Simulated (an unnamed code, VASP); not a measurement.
**Cross-check of Be3N2 between VASP and the unnamed code**

Aim: how closely do two programs agree when they are given the same cell, functional and k mesh? The cell is taken from a series of runs on this material, whose earlier steps may have relaxed, scaled, displaced or heated it; both programs get it as it stands.

Calculated with the unnamed code; plane waves, with VASP 6.6.1 beside it; HSE06.

### Step 1. The structure

The structure is trigonal, space group R3m (No. 160). Conventional cell: a = 2.840 Å, b = 2.840 Å, c = 14.599 Å, α = 90.00°, β = 90.00°, γ = 120.00°. Be has 3 N at 1.65 Å nearest. Nearest to Be lie 4 N at 1.66 to 1.84 Å. Nearest to Be lie 4 N at 1.68 to 1.78 Å. N has 5 Be at 1.65 to 1.68 Å nearest. N has 6 Be at 1.78 to 1.84 Å nearest. Farther neighbours and most contacts between anions are not listed.

### Step 2. VASP: single point, HSE06

With cell and atoms fixed, the geometry can't cause a difference; cores, projectors, grids and the points listed under the comparison can.

Lines of VASP's logs that name or quote its potential files are left out.

The run reads the wave functions of an earlier VASP run, which isn't shown here.

Contents of INCAR:

```
SYSTEM = Be3N2
PREC = Accurate
ENCUT = 520
EDIFF = 1E-06
NELM = 100
ISMEAR = 0
SIGMA = 0.01
LREAL = .FALSE.
ALGO = Normal
LHFCALC = .TRUE.
AEXX = 0.25
GGA = PE
HFSCREEN = 0.208
LASPH = .TRUE.
NBANDS = 14
PRECFOCK = Fast
LORBIT = 11
LWAVE = .FALSE.
LCHARG = .FALSE.
KPAR = 8
ISIF = 2
```

Contents of POSCAR:

```
Be3N2
1.0
    1.4198050555      0.8197248310      4.8662156628
   -1.4198050555      0.8197248310      4.8662156628
    0.0000000000     -1.6394496620      4.8662156628
Be N
3 2
Direct
    0.8590101573      0.8590101573      0.8590101573
    0.3175702422      0.3175702422      0.3175702422
    0.0889033764      0.0889033764      0.0889033764
    0.2040672454      0.2040672454      0.2040672454
    0.7085489787      0.7085489787      0.7085489787
```

Contents of KPOINTS:

```
Automatic mesh
0
Gamma
6 6 6
0 0 0
```

The projector-augmented-wave data sets are Be and N (PBE family, release 64).

Launch:

```sh
> mpirun -np 8 vasp_std
```

Numbers of over 12 decimals in the logs are rounded to 6 here.

What it wrote:

```text
[banner, memory and clock lines left out]
running    8 mpi-ranks, on    1 nodes
 distrk:  each k-point on    1 cores,    8 groups
 distr:  one band on    1 cores,    1 groups

 POSCAR found type information on POSCAR BeN
 POSCAR found :  2 types and       5 ions
|                                                                             |
|           W    W    AA    RRRRR   N    N  II  N    N   GGGG   !!!           |
|           W    W   A  A   R    R  NN   N  II  NN   N  G    G  !!!           |
|           W    W  A    A  R    R  N N  N  II  N N  N  G       !!!           |
|           W WW W  AAAAAA  RRRRR   N  N N  II  N  N N  G  GGG   !            |
|           WW  WW  A    A  R   R   N   NN  II  N   NN  G    G                |
|           W    W  A    A  R    R  N    N  II  N    N   GGGG   !!!           |
|                                                                             |
|     For optimal performance we recommend to set                             |
|       NCORE = 2 up to number-of-cores-per-socket                            |
|     NCORE specifies how many cores store one orbital (NPAR=cpu/NCORE).      |
|     This setting can greatly improve the performance of VASP for DFT.       |
|     The default, NCORE=1 might be grossly inefficient on modern             |
|     multi-core architectures or massively parallel machines. Do your        |
|     Unfortunately you need to use the default for GW and RPA                |
|     calculations (for HF NCORE is supported but not extensively tested      |
|     yet).                                                                   |
|                                                                             |

 LDA part: xc-table for (Slater+PW92), standard interpolation
 found WAVECAR, reading the header
 POSCAR, INCAR and KPOINTS ok, starting setup
 FFT: planning ... GRIDC
 FFT: planning ... GRID_SOFT
 FFT: planning ... GRID
 reading WAVECAR
 the WAVECAR file was read successfully
 initial charge from wavefunction
 entering main loop
       N       E                     dE             d eps       ncg     rms          rms(c)
DAV:   1    -0.375360855067E+02   -0.37536E+02   -0.40200E-01   950   0.707E+00    0.523E-01
DAV:   2    -0.375395409099E+02   -0.34554E-02   -0.79471E-03  1256   0.791E-01    0.351E-01
DAV:   3    -0.375388184730E+02    0.72244E-03   -0.22639E-04  1232   0.142E-01    0.205E-01
DAV:   4    -0.375385702095E+02    0.24826E-03   -0.11285E-04  1268   0.923E-02    0.118E-01
DAV:   5    -0.375384948560E+02    0.75353E-04   -0.28679E-05  1268   0.489E-02    0.681E-02
DAV:   6    -0.375384692613E+02    0.25595E-04   -0.70090E-06  1220   0.269E-02    0.386E-02
DAV:   7    -0.375384609783E+02    0.82830E-05   -0.28711E-06  1160   0.174E-02    0.215E-02
DAV:   8    -0.375384584221E+02    0.25562E-05   -0.88370E-07   682   0.102E-02    0.123E-02
DAV:   9    -0.375384576673E+02    0.75484E-06   -0.42382E-07   592   0.709E-03
   1 F= -.37538458E+02 E0= -.37538458E+02  d E =-.389899E-97
```

Parts of OUTCAR (step 2):

```text
ion  position               nearest neighbor table
   1  0.859  0.859  0.859-   4 1.65   4 1.65   4 1.65   3 2.23   3 2.23   3 2.23
   2  0.318  0.318  0.318-   4 1.66   5 1.84   5 1.84   5 1.84   3 2.24   3 2.24   3 2.24
   3  0.089  0.089  0.089-   4 1.68   5 1.78   5 1.78   5 1.78   1 2.23   1 2.23   1 2.23   2 2.24
                             2 2.24   2 2.24
   4  0.204  0.204  0.204-   1 1.65   1 1.65   1 1.65   2 1.66   3 1.68
   5  0.709  0.709  0.709-   3 1.78   3 1.78   3 1.78   2 1.84   2 1.84   2 1.84

  LATTYP: Found a trigonal (rhomboedric) cell.
 ALAT       =     5.1349634927
 COS(alpha) =     0.8470981601

 Subroutine GETGRP returns: Found  6 space group operations
 (whereof  6 operations were pure point group operations)

The static configuration has the point symmetry C_3v.

 Found     32 irreducible k-points:

   k-points           NKPTS =     32   k-points in BZ     NKDIM =    216   number of bands    NBANDS=     14

   dimension x,y,z NGX =    40 NGY =   40 NGZ =   40
   dimension x,y,z NGXF=    80 NGYF=   80 NGZF=   80

   ENCUT  =  520.0 eV  38.22 Ry    6.18 a.u.   9.55  9.55  9.55*2*pi/ulx,y,z

   NELECT =      16.0000    total number of electrons

 k-points in reciprocal lattice and weights: Automatic mesh
   0.00000000  0.00000000  0.00000000       0.005
   0.16666667 -0.00000000 -0.00000000       0.028
   0.33333333  0.00000000 -0.00000000       0.028
   0.50000000 -0.00000000  0.00000000       0.014
   0.16666667  0.16666667 -0.00000000       0.028
   0.33333333  0.16666667  0.00000000       0.056
   0.50000000  0.16666667 -0.00000000       0.056
  -0.33333333  0.16666667  0.00000000       0.056
  -0.16666667  0.16666667  0.00000000       0.028
[...]
-0.33333333  0.50000000  0.33333333       0.028
   0.50000000  0.50000000  0.50000000       0.005

  exchange ACFDT corr.  =         0.00000000  see jH, gK, PRB 81, 115126

 average (electrostatic) potential at core
       1 -29.5036       2 -30.6897       3 -30.6233       4 -55.2959       5 -56.3588

 E-fermi :   5.1900

 k-point     1 :       0.0000    0.0000    0.0000
  band No.  band energies     occupation
    ...
      4       3.8195      2.00000
      5       3.8195      2.00000
      6       4.6117      2.00000
      7       5.0435      2.00000
      8       5.0435      2.00000
      9      12.5677      0.00000
     10      14.4497      0.00000
     11      14.9942      0.00000
     12      14.9942      0.00000
     13      17.8152      0.00000
    ...

 k-point     2 :       0.1667   -0.0000   -0.0000
  band No.  band energies     occupation
    ...
      4       1.9868      2.00000
      5       3.2396      2.00000
      6       3.3143      2.00000
      7       4.3440      2.00000
      8       4.3667      2.00000
      9      13.4356      0.00000
     10      14.1694      0.00000
     11      15.8298      0.00000
     12      16.2474      0.00000
     13      17.1715      0.00000
    ...

 k-point     3 :       0.3333    0.0000   -0.0000
  band No.  band energies     occupation
    ...
      4      -0.5581      2.00000
      5       0.6767      2.00000
      6       2.3070      2.00000
      7       3.2257      2.00000
      8       3.3641      2.00000
      9      12.6539      0.00000
     10      13.8086      0.00000
     11      16.6557      0.00000
     12      16.9254      0.00000
     13      18.0589      0.00000
    ...

  Total       -0.5821485     -0.5821485     -0.5143134      0.0000000      0.0000000      0.0000000
  in kB      -27.4476350    -27.4476350    -24.2492869      0.0000000      0.0000000      0.0000000
  external PRESSURE =     -26.3815190 kB  Pullay stress =       0.0000000 kB

  energy-cutoff  :      520.00
  volume of cell :       33.98
      direct lattice vectors                 reciprocal lattice vectors
     1.419805055  0.819724831  4.866215663     0.352161022  0.203320261  0.068499499
    -1.419805055  0.819724831  4.866215663    -0.352161022  0.203320261  0.068499499
     0.000000000 -1.639449662  4.866215663     0.000000000 -0.406640522  0.068499499

 POSITION                                       TOTAL-FORCE (eV/Angst)
 -----------------------------------------------------------------------------------
      0.00000      0.00000     12.54039         0.000000      0.000000     -0.006192
      0.00000      0.00000      4.63610         0.000000     -0.000000      0.019944
      0.00000      0.00000      1.29787         0.000000      0.000000     -0.031050
      0.00000      0.00000      2.97911         0.000000      0.000000      0.042745
      0.00000      0.00000     10.34386         0.000000     -0.000000     -0.025447
 -----------------------------------------------------------------------------------
    total drift:                               -0.000001      0.000003      0.000061

  FREE ENERGIE OF THE ION-ELECTRON SYSTEM (eV)
  ---------------------------------------------------
  free  energy   TOTEN  =       -37.5384576673 eV

  energy  without entropy=      -37.5384576673  energy(sigma->0) =      -37.53845767

 total charge
# of ion       s       p       d       tot
------------------------------------------
    1        0.490   0.906   0.000   1.397
    2        0.406   0.750   0.000   1.157
    3        0.430   0.843   0.000   1.273
    4        1.218   2.743   0.000   3.960
    5        1.206   2.633   0.000   3.839
--------------------------------------------------
tot          3.751   7.875   0.000  11.626

[... 3 further parts left out ...]
```

The run ends at a pressure of -2.64 GPa, with forces up to 0.043 eV/Å.

[end of part 1 of 2]

[Lines on the potential files, build, host, timing and source positions are cut from VASP's logs without a mark.]

[Logs are printed without paths, hosts, clocks, repeated set-up lines and the standing remarks that a program may print on its own settings, such as how far it seeks lower states.]

[Hosts, paths, dates, database ids (printed as entryN), source tags and the programs' standing remarks are cut or masked in the printed files.]

[VASP runs that did not converge can be left out without a line of their own.]
